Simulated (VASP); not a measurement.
Here is a VASP 6.6.1 calculation.

The input INCAR:

```
ALGO = Fast
EDIFF = 1E-6
ENCUT = 520
GGA = PS
ISIF = 2
ISMEAR = -1
LASPH = True
LCHARG = False
LREAL = Auto
LWAVE = False
NBANDS = 78
NELM = 100
PREC = Accurate
SIGMA = 0.05
```

The input KPOINTS:

```
k-points
0
Gamma
  2 2 1
```

POSCAR

```
AlZn2SbH12O12
1.0
    5.5095420000      0.0000000000      0.0000000000
   -2.7547710000      4.7714040000      0.0000000000
    0.0000000000      0.0000000000     10.0003190000
Al Zn Sb H O
1 2 1 12 12
Direct
   -0.0161322680      0.0355450932     -0.0473584893
    0.6447925323      0.3755707964      1.0229373683
    0.2452281091      0.7182791480     -0.0145295365
    0.0308289138     -0.0663745933      0.5122036607
    0.5313788870      0.5060145819      0.5433326677
    0.5695101669      0.1763631837      0.4389259983
    0.1836568936      0.4265201605      0.6515492156
    1.2577829356      0.9720618921      0.3152299442
    0.2913537680      0.9676397136      0.6874480704
    0.8462055342      0.3232591497      0.4212565619
    0.5921697663      0.7037551211      0.7954846240
    0.2173692714      0.2610761948      0.1502852059
   -0.3264016259      0.1923123676      0.8359633328
    0.9288468744      0.7783662838      0.1577649673
    0.2699397397      1.1862126955      0.7860849239
    0.5231995301      0.0006497039      0.2069833972
    0.6785319613      0.7154497921      0.8772820147
    0.1083993058      0.2867499797      0.0852972790
   -0.1566795739      0.2632768049      0.8958914211
    0.9308407605      0.7277941671      0.0698577715
    0.2911718673      1.0514934388      0.8703522358
    0.4384525984      0.0622458295      0.1265159641
    0.6904040709      0.6278235924      0.6098405461
    0.4205535396      0.2659594534      0.4325762008
    0.1397066718      0.2342916257      0.6704286133
    1.0480634657      0.8415761902      0.3195598060
    0.2737219840      0.8351629835      0.6168803215
    0.8160408834      0.1283270082      0.4349461252
```

Potentials or basis: VASP PAW PBE potentials, release 64 (Al, Zn, Sb, H, O).

Command:

```console
$ cat potpaw_PBE.64/Al/POTCAR potpaw_PBE.64/Zn/POTCAR potpaw_PBE.64/Sb/POTCAR potpaw_PBE.64/H/POTCAR potpaw_PBE.64/O/POTCAR > POTCAR
$ mpirun -np 1 vasp_std > vasp.out
```

What does it give for the pressure?

-0.9 GPa.

Predict the band gap on the k mesh.

1.65 eV, indirect (least direct gap 1.69 eV).

What does it give for the largest force?

4.346 eV/Å.

Stress tensor (GPa, compression positive):
```
-1.86  3.35 -0.45
 3.35 -4.14  4.61
-0.45  4.61  3.22
```

Caveat: the k mesh is coarse (spacing up to 0.66 Å⁻¹), so the values aren't converged; the PAW data sets were made with another functional, which shifts forces and pressure a little; spin-orbit coupling is left out, which moves the levels of the heavy elements; an odd mesh through Γ misses points on the zone boundary, where band edges often lie.

Run time: the PBEsol single point behind this (28 atoms in its input) needed 4.8 min of wall time on one MPI rank of AMD EPYC 7R13 (Zen 3). The host was shared, so the time is rough.
